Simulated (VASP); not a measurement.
# SrTl (Pm-3m) in VASP: notebook

The runs below take SrTl through single point, relaxation of cell and atoms, with PBEsol.

Program: VASP 6.6.1. These are calculated values, not measurements. Logs are shortened: lines on timing, memory, paths and dates and some standing lists are left out, and cuts for length are marked.

## Step 1: The cell of the first run

Symmetry: Pm-3m, No. 221, cubic system. The conventional cell has a = 4.019 Å, b = 4.019 Å, c = 4.019 Å, α = 90.00°, β = 90.00°, γ = 90.00°. Sr (site symmetry m-3m) has 8 Tl at 3.48 Å and 6 Sr at 4.02 Å within 4.6 Å. Tl (site symmetry m-3m) has 8 Sr at 3.48 Å and 6 Tl at 4.02 Å within 4.6 Å.

## Step 2: Single point, PBEsol

The input, INCAR:

```
SYSTEM = SrTl
ALGO = Normal
EDIFF = 1E-6
ENCUT = 520
GGA = PS
ISIF = 2
ISMEAR = -1
LASPH = .TRUE.
LCHARG = .TRUE.
LELF = .TRUE.
LREAL = .FALSE.
LVHAR = .TRUE.
LWAVE = .FALSE.
NBANDS = 18
NELM = 60
PREC = Accurate
SIGMA = 0.1
```

The input, KPOINTS:

```
k-points
0
G
  12 12 12
  0 0 0
```

The input, POSCAR:

```
SrTl
1.0
    4.0189789301      0.0000000000      0.0000000000
    0.0000000000      4.0189789301      0.0000000000
    0.0000000000      0.0000000000      4.0189789301
Sr Tl
1 1
Direct
    0.0000000000      0.0000000000      0.0000000000
    0.5000000000      0.5000000000      0.5000000000
```

Potentials or basis: VASP PAW PBE potentials, release 64 (Sr_sv, Tl_d).

Run with:

```console
$ cat potpaw_PBE.64/Sr_sv/POTCAR potpaw_PBE.64/Tl_d/POTCAR > POTCAR
$ mpirun -np 1 vasp_std > vasp.out
```

OUTCAR:

```text
SYSTEM = SrTl
   EDIFF = 1E-6
   ENCUT = 520
   GGA = PS
   ISIF = 2
   ISMEAR = -1
   LASPH = .TRUE.
   LREAL = .FALSE.
   NELM = 60
   PREC = Accurate

 ion  position               nearest neighbor table
   1  0.000  0.000  0.000-   2 3.48   2 3.48   2 3.48   2 3.48   2 3.48   2 3.48   2 3.48   2 3.48

   2  0.500  0.500  0.500-   1 3.48   1 3.48   1 3.48   1 3.48   1 3.48   1 3.48   1 3.48   1 3.48

  LATTYP: Found a simple cubic cell.
 ALAT       =     4.0189789301

  Lattice vectors:

 A1 = (   4.0189789301,   0.0000000000,   0.0000000000)
 A2 = (   0.0000000000,   4.0189789301,   0.0000000000)
 A3 = (   0.0000000000,   0.0000000000,   4.0189789301)

Analysis of symmetry for initial positions (statically):
=====================================================================
 Subroutine PRICEL returns:
 Original cell was already a primitive cell.

 Routine SETGRP: Setting up the symmetry group for a
 simple cubic supercell.

 Subroutine GETGRP returns: Found 48 space group operations
 (whereof 48 operations were pure point group operations)
 out of a pool of 48 trial point group operations.

The static configuration has the point symmetry O_h .

Analysis of symmetry for dynamics (positions and initial velocities):
=====================================================================
 Subroutine PRICEL returns:
 Original cell was already a primitive cell.

 Routine SETGRP: Setting up the symmetry group for a
 simple cubic supercell.

 Subroutine GETGRP returns: Found 48 space group operations
 (whereof 48 operations were pure point group operations)
 out of a pool of 48 trial point group operations.

The dynamic configuration has the point symmetry O_h .

 Subroutine INISYM returns: Found 48 space group operations
 (whereof 48 operations are pure point group operations),
 and found     1 'primitive' translations

----------------------------------------------------------------------------------------

                                     Primitive cell

  volume of cell :      64.9153

  direct lattice vectors                    reciprocal lattice vectors
     4.018978930  0.000000000  0.000000000     0.248819418  0.000000000  0.000000000
     0.000000000  4.018978930  0.000000000     0.000000000  0.248819418  0.000000000
     0.000000000  0.000000000  4.018978930     0.000000000  0.000000000  0.248819418

  length of vectors
     4.018978930  4.018978930  4.018978930     0.248819418  0.248819418  0.248819418

  position of ions in fractional coordinates (direct lattice)
     0.000000000  0.000000000  0.000000000
     0.500000000  0.500000000  0.500000000

  ion indices of the primitive-cell ions
   primitive index   ion index
                 1           1
                 2           2

----------------------------------------------------------------------------------------

 KPOINTS: k-points

Automatic generation of k-mesh.
 Grid dimensions read from file:
 generate k-points for:   12   12   12

 Generating k-lattice:

  Cartesian coordinates                     Fractional coordinates (reciprocal lattice)
     0.020734952  0.000000000  0.000000000     0.083333333  0.000000000  0.000000000
     0.000000000  0.020734952  0.000000000     0.000000000  0.083333333  0.000000000
     0.000000000  0.000000000  0.020734952     0.000000000  0.000000000  0.083333333

  Length of vectors
     0.020734952  0.020734952  0.020734952

  Shift w.r.t. Gamma in fractional coordinates (k-lattice)
     0.000000000  0.000000000  0.000000000

 Subroutine IBZKPT returns following result:
 ===========================================

 Found     84 irreducible k-points:

 Following reciprocal coordinates:
            Coordinates               Weight
  0.000000  0.000000  0.000000      1.000000
  0.083333  0.000000  0.000000      6.000000
  0.166667  0.000000  0.000000      6.000000
  0.250000  0.000000  0.000000      6.000000
  0.333333  0.000000  0.000000      6.000000
  0.416667  0.000000  0.000000      6.000000
[... 16 lines left out ...]
  0.333333  0.333333  0.000000     12.000000
  0.416667  0.333333  0.000000     24.000000
 [... further k-points ...]
   k-points           NKPTS =     84   k-points in BZ     NKDIM =     84   number of bands    NBANDS=     18
   number of dos      NEDOS =    301   number of ions     NIONS =      2
   total plane-waves  NPLWV =  27000
   dimension x,y,z NGX =    30 NGY =   30 NGZ =   30
   dimension x,y,z NGXF=    60 NGYF=   60 NGZF=   60
   ions per type =               1   1
   NGX,Y,Z   is equivalent  to a cutoff of  12.41, 12.41, 12.41 a.u.
   NGXF,Y,Z  is equivalent  to a cutoff of  24.82, 24.82, 24.82 a.u.
 SYSTEM =  SrTl
   PREC   = accura    normal or accurate (medium, high low for compatibility)
   ISTART =      0    job   : 0-new  1-cont  2-samecut
   ICHARG =      2    charge: 1-file 2-atom 10-const
   ISPIN  =      1    spin polarized calculation?
   LNONCOLLINEAR =      F non collinear calculations
   LSORBIT =      F    spin-orbit coupling
   LASPH  =      T    aspherical Exc in radial PAW
   ENCUT  =  520.0 eV  38.22 Ry    6.18 a.u.   7.47  7.47  7.47*2*pi/ulx,y,z
   NELM   =     60;   NELMIN=  2; NELMDL= -5     # of ELM steps
   EDIFF  = 0.1E-05   stopping-criterion for ELM
   LREAL  =      F    real-space projection
   EDIFFG = 0.1E-04   stopping-criterion for IOM
   NSW    =      0    number of steps for IOM
   IBRION =     -1    ionic relax: 0-MD 1-quasi-New 2-CG
   NFREE  =      0    steps in history (QN), initial steepest desc. (CG)
   ISIF   =      2    stress and relaxation
   ISYM   =      2    0-nonsym 1-usesym 2-fastsym
   POTIM  = 0.5000    time-step for ionic-motion
   TEBEG  =    0.0;   TEEND  =   0.0 temperature during run
   PSTRESS=    0.0 pullay stress
   NELECT =      23.0000    total number of electrons
   NUPDOWN=      -1.0000    fix difference up-down
   EMIN   =  10.00;   EMAX   =-10.00  energy-range for DOS
   EFERMI =   0.00;   METHOD = LEGACY
   ISMEAR =    -1;   SIGMA  =   0.10  broadening in eV -4-tet -1-fermi 0-gaus
   EFERMI_NEDOS =   21; number of points for ismear=-14 and -15
   IALGO  =     38    algorithm
   IMIX   =      4    mixing-type and parameters
     AMIX     =   0.40;   BMIX     =  1.00
     AMIX_MAG =   1.60;   BMIX_MAG =  1.00
  volume/ion in A,a.u.               =      32.46       219.04
  Fermi-wavevector in a.u.,A,eV,Ry     =   1.158426  2.189108 18.258356  1.341951
  Thomas-Fermi vector in A             =   2.295029
   LORBIT       =      0    0 simple, 1 ext, 2 COOP (PROOUT), +10 PAW based schemes
   GGA     = PS    functional components
   LHFCALC =     F    Hartree Fock is set to
   AEXX    =    0.0000 exact exchange contribution
   IVDW    =     0    specifies the selected vdW correction
   LEPSILON=     F    determine dielectric tensor
   LRPA    =     F    only Hartree local field effects (RPA)
 non-spin polarized calculation
  energy-cutoff  :      520.00
  volume of cell :       64.92
 maximum number of plane-waves:      1777
 NGX is ok and might be reduce to    30
   NGX = 15   NGY = 15   NGZ = 15

 number of electron      23.0000010 magnetization

 Free energy of the ion-electron system (eV)
  ---------------------------------------------------
  ext. energy  EPLUGINS =         0.00000000
  ---------------------------------------------------
  free energy    TOTEN  =        -5.43059113 eV

  energy without entropy =       -5.38878863  energy(sigma->0) =       -5.40968988

 E-fermi :   4.3872     XC(G=0):  -9.4934

 val. band max:        4.3492084160   @ k =   0.2500   0.2500   0.2500
 cond. band min:       4.3973484771   @ k =   0.3333   0.3333   0.3333
 fundamental gap:      0.0481400611
 Fermi energy:         4.3872180857

 k-point     1 :       0.0000    0.0000    0.0000
  band No.  band energies     occupation
      1     -31.3092      2.00000
      2     -13.2803      2.00000
      3     -13.2803      2.00000
      4     -13.2803      2.00000
      5      -7.0520      2.00000
      6      -7.0520      2.00000
[... 10 lines left out ...]
     17       9.5093      0.00000
     18       9.5093      0.00000

 k-point     2 :       0.0833    0.0000    0.0000
  band No.  band energies     occupation
      1     -31.3084      2.00000
      2     -13.2971      2.00000
      3     -13.2793      2.00000
      4     -13.2793      2.00000
      5      -7.0508      2.00000
      6      -7.0409      2.00000
[... 10 lines left out ...]
     17       9.5083      0.00000
     18       9.6844      0.00000

 k-point     3 :       0.1667    0.0000    0.0000
  band No.  band energies     occupation
      1     -31.3062      2.00000
      2     -13.3427      2.00000
      3     -13.2768      2.00000
      4     -13.2768      2.00000
      5      -7.0474      2.00000
      6      -7.0108      2.00000
[... 10 lines left out ...]
     17      10.1248      0.00000
     18      10.1282      0.00000

 k-point     4 :       0.2500    0.0000    0.0000
  band No.  band energies     occupation
      1     -31.3032      2.00000
      2     -13.4038      2.00000
      3     -13.2733      2.00000
      4     -13.2733      2.00000
      5      -7.0429      2.00000
      6      -6.9698      2.00000
[... 375 lines left out ...]
      4     -13.2525      2.00000
      5      -7.0039      2.00000
      6      -6.9914      2.00000
[... 10 lines left out ...]
     17      10.1244      0.00000
     18      10.8873      0.00000

 k-point    23 :       0.3333    0.3333    0.0000
  band No.  band energies     occupation
      1     -31.2917      2.00000
      2     -13.4387      2.00000
      3     -13.4242      2.00000
      4     -13.2517      2.00000
      5      -7.0096      2.00000
      6      -6.9857      2.00000
[... 10 lines left out ...]
     17       9.6942      0.00000
     18      11.0859      0.00000

 k-point    24 :       0.4167    0.3333    0.0000
  band No.  band energies     occupation
      1     -31.2896      2.00000
      2     -13.4702      2.00000
      3     -13.4232      2.00000
      4     -13.2472      2.00000
      5      -7.0243      2.00000
      6      -6.9808      2.00000
[... 10 lines left out ...]
     17      10.0260      0.00000
     18      10.6688      0.00000

 [... further k-points ...]

------------------------ aborting loop because EDIFF is reached ----------------------------------------

  FORCE on cell =-STRESS in cart. coord.  units (eV):
  Direction    XX          YY          ZZ          XY          YZ          ZX
  --------------------------------------------------------------------------------------
  -------------------------------------------------------------------------------------
  Total        0.0165686      0.0165686      0.0165686      0.0000000     -0.0000000     -0.0000000
  in kB        0.4089307      0.4089307      0.4089307      0.0000000     -0.0000000     -0.0000000
  external PRESSURE =       0.4089307 kB  Pullay stress =       0.0000000 kB

 VOLUME and BASIS-vectors are now :
 -----------------------------------------------------------------------------
  energy-cutoff  :      520.00
  volume of cell :       64.92
      direct lattice vectors                 reciprocal lattice vectors
     4.018978930  0.000000000  0.000000000     0.248819418  0.000000000  0.000000000
     0.000000000  4.018978930  0.000000000     0.000000000  0.248819418  0.000000000
     0.000000000  0.000000000  4.018978930     0.000000000  0.000000000  0.248819418

 POSITION                                       TOTAL-FORCE (eV/Angst)
 -----------------------------------------------------------------------------------
      0.00000      0.00000      0.00000         0.000000      0.000000      0.000000
      2.00949      2.00949      2.00949         0.000000      0.000000      0.000000
 -----------------------------------------------------------------------------------
    total drift:                                0.000000      0.000000      0.000000

  FREE ENERGIE OF THE ION-ELECTRON SYSTEM (eV)
  ---------------------------------------------------
  free  energy   TOTEN  =        -5.4305911335 eV

  energy  without entropy=       -5.3887886346  energy(sigma->0) =       -5.40968988
```

Wall time 28 s (1 thread of Intel Xeon 6975P-C (Granite Rapids), shared host); peak memory 0.24 GiB.

Results:

| Item | Value |
| --- | --- |
| Free energy | -5.4306 eV |
| Pressure | 0.0 GPa |
| Band gap on the k mesh | zero (an odd number of electrons rules out a gap without spin polarisation) |

Levels at points of the mesh, in eV from the Fermi level:
| k point | band 8 | band 9 | band 10 | band 11 | band 12 | band 13 | band 14 | band 15 | band 16 | band 17 |
| --- | --- | --- | --- | --- | --- | --- | --- | --- | --- | --- |
| (0.00, 0.00, 0.00) | -11.31 | -11.31 | -7.95 | 1.22 | 1.22 | 2.91 | 2.91 | 2.91 | 4.47 | 5.12 |
| (0.50, 0.00, 0.00) | -11.31 | -11.28 | -6.40 | -3.02 | 1.59 | 1.61 | 1.61 | 5.11 | 6.00 | 6.35 |
| (0.50, 0.50, 0.00) | -11.36 | -11.18 | -6.00 | -0.83 | -0.83 | 0.95 | 3.74 | 3.74 | 4.66 | 4.80 |
| (0.50, 0.50, 0.50) | -11.18 | -11.18 | -4.69 | -1.48 | -1.48 | -1.48 | 4.40 | 4.40 | 4.40 | 6.48 |

Caveat: the PAW data sets were made with another functional, which shifts forces and pressure a little; spin-orbit coupling is left out, which moves the levels of the heavy elements.

## Step 3: Single point, PBEsol

The input, INCAR:

```
SYSTEM = SrTl
ALGO = Normal
EDIFF = 1E-6
ENCUT = 520
GGA = PS
ISIF = 2
ISMEAR = -1
LASPH = .True.
LCHARG = .False.
LREAL = .False.
LWAVE = .False.
NBANDS = 18
NELM = 60
PREC = Accurate
SIGMA = 0.1
```

The input, KPOINTS:

```
Automatic mesh
0
Gamma
  12 12 12
  0.5 0.5 0.5
```

The input, POSCAR:

```
SrTl
1.0
    4.0208317534      0.0000000000      0.0000000000
    0.0000000000      4.0208317534      0.0000000000
    0.0000000000      0.0000000000      4.0208317534
Sr Tl
1 1
Direct
    0.0000000000      0.0000000000      0.0000000000
    0.5000000000      0.5000000000      0.5000000000
```

Potentials or basis: VASP PAW PBE potentials, release 64 (Sr_sv, Tl_d).

Run with:

```console
$ cat potpaw_PBE.64/Sr_sv/POTCAR potpaw_PBE.64/Tl_d/POTCAR > POTCAR
$ mpirun -np 1 vasp_std > vasp.out
```

Wall time 20 s (1 thread of Intel Xeon 6975P-C (Granite Rapids), shared host); peak memory 0.21 GiB.

Results (log left out):

```
Free energy            : -5.4355 eV
Pressure               : 0.0 GPa
Band gap on the k mesh : zero (an odd number of electrons rules out a gap without spin polarisation)
```

Levels at points of the mesh, in eV from the Fermi level:
```tsv
k point	band 7	band 8	band 9	band 10	band 11	band 12	band 13	band 14	band 15	band 16
(0.04, 0.04, 0.04)	-11.31	-11.31	-11.31	-7.89	1.14	1.14	2.37	2.96	2.96	4.79
```

Caveat: the PAW data sets were made with another functional, which shifts forces and pressure a little; spin-orbit coupling is left out, which moves the levels of the heavy elements.

## Step 4: Relaxation of cell and atoms, PBEsol

This run uses another cell than the first one, of 32.77 Å³/atom.

The input, INCAR:

```
SYSTEM = SrTl
  ALGO = Normal
  EDIFF = 1E-6
  EDIFFG = -0.002
  ENCUT = 600
  GGA = PS
  IBRION = 2
  ISIF = 3
  ISMEAR = -1
  LASPH = .True.
  LCHARG = .False.
  LREAL = .False.
  LWAVE = .False.
  NELM = 100
  NSW = 100
  PREC = Accurate
  SIGMA = 0.1
```

The input, KPOINTS:

```
k-points
0
Gamma
  12 12 12
  0 0 0
```

The input, POSCAR:

```
SrTl
1.0
    4.0320000000      0.0000000000      0.0000000000
    0.0000000000      4.0320000000      0.0000000000
    0.0000000000      0.0000000000      4.0320000000
Sr Tl
1 1
Direct
    0.0000000000      0.0000000000      0.0000000000
    0.5000000000      0.5000000000      0.5000000000
```

Potentials or basis: VASP PAW PBE potentials, release 64 (Sr_sv, Tl_d).

Run with:

```console
$ cat potpaw_PBE.64/Sr_sv/POTCAR potpaw_PBE.64/Tl_d/POTCAR > POTCAR
$ mpirun -np 1 vasp_std > vasp.out
```

OUTCAR:

```text
SYSTEM = SrTl
   EDIFF = 1E-6
   EDIFFG = -0.002
   ENCUT = 600
   GGA = PS
   IBRION = 2
   ISIF = 3
   ISMEAR = -1
   LASPH = .True.
   LREAL = .False.
   NELM = 100
   NSW = 100
   PREC = Accurate

 ion  position               nearest neighbor table
   1  0.000  0.000  0.000-   2 3.49   2 3.49   2 3.49   2 3.49   2 3.49   2 3.49   2 3.49   2 3.49

   2  0.500  0.500  0.500-   1 3.49   1 3.49   1 3.49   1 3.49   1 3.49   1 3.49   1 3.49   1 3.49

  LATTYP: Found a simple cubic cell.
 ALAT       =     4.0320000000

  Lattice vectors:

 A1 = (   4.0320000000,   0.0000000000,   0.0000000000)
 A2 = (   0.0000000000,   4.0320000000,   0.0000000000)
 A3 = (   0.0000000000,   0.0000000000,   4.0320000000)

Analysis of symmetry for initial positions (statically):
=====================================================================
 Subroutine PRICEL returns:
[... 261 lines left out ...]
  band No.  band energies     occupation
      1     -31.3276      2.00000
      2     -13.2987      2.00000
      3     -13.2987      2.00000
      4     -13.2987      2.00000
      5      -7.0631      2.00000
      6      -7.0631      2.00000
      7      -6.9397      2.00000
      8      -6.9397      2.00000
      9      -6.9397      2.00000
     10      -3.5697      2.00000
     11       5.5919      0.00001
     12       5.5919      0.00001
     13       7.2754      0.00000
     14       7.2754      0.00000
[... 401 lines left out ...]
      2     -13.4872      2.00000
      3     -13.4406      2.00000
      4     -13.2659      2.00000
      5      -7.0358      2.00000
      6      -6.9923      2.00000
      7      -6.9854      2.00000
      8      -6.9749      2.00000
      9      -6.8473      2.00000
     10      -1.8178      2.00000
     11       2.8458      2.00000
     12       3.9601      1.96846
     13       6.1345      0.00000
     14       7.1076      0.00000
     15       8.3310      0.00000

 [... further k-points ...]
[... 5 lines left out ...]
  --------------------------------------------------------------------------------------
  -------------------------------------------------------------------------------------
  Total        0.0014886      0.0014886      0.0014886      0.0000000     -0.0000000      0.0000000
  in kB        0.0366669      0.0366669      0.0366669      0.0000000     -0.0000000      0.0000000
  external PRESSURE =       0.0366669 kB  Pullay stress =       0.0000000 kB
[... 17 lines left out ...]
  FREE ENERGIE OF THE ION-ELECTRON SYSTEM (eV)
  ---------------------------------------------------
  free  energy   TOTEN  =        -5.4305932958 eV

  energy  without entropy=       -5.3887036864  energy(sigma->0) =       -5.40964849

 reached required accuracy - stopping structural energy minimisation
```

Run time: 51 s. Hardware: 1 thread of Intel Xeon 6975P-C (Granite Rapids), shared host; peak memory 0.27 GiB.

Results:

```yaml
Free_energy: -5.4306 eV
Relaxed_volume: 32.52 Å³/atom
Relaxed_cell: a = 4.022 Å, b = 4.022 Å, c = 4.022 Å, α = 90.00°, β = 90.00°, γ = 90.00°
Space_group_after_relaxing_to_0.1_Å: Pm-3m (No. 221)
Energy_gained_by_relaxing: 0.2 meV/atom
Ionic_steps: 3
Pressure_after_relaxing: 0.0 GPa
Band_gap_on_the_k_mesh: zero (an odd number of electrons rules out a gap without spin polarisation)
```

Step by step:
| step | energy change (eV) | largest force (eV/Å) | pressure (GPa) | volume (Å³) |
| --- | --- | --- | --- | --- |
| 1 | 0.0000 | 0.0000 | -0.22 | 65.55 |
| 2 | -0.0003 | 0.0000 | -0.04 | 65.13 |
| 3 | -0.0003 | 0.0000 | 0.00 | 65.05 |

Final structure:
```yaml
crystal:
  lattice:
    - [4.02166, 0.00000, 0.00000]
    - [0.00000, 4.02166, 0.00000]
    - [0.00000, 0.00000, 4.02166]
  atoms:
    - { symbol: Sr, position: [0.00000, 0.00000, 0.00000] }
    - { symbol: Tl, position: [0.50000, 0.50000, 0.50000] }
```

Caveat: the PAW data sets were made with another functional, which shifts forces and pressure a little; spin-orbit coupling is left out, which moves the levels of the heavy elements.

(Continued in part 2 of 2.)
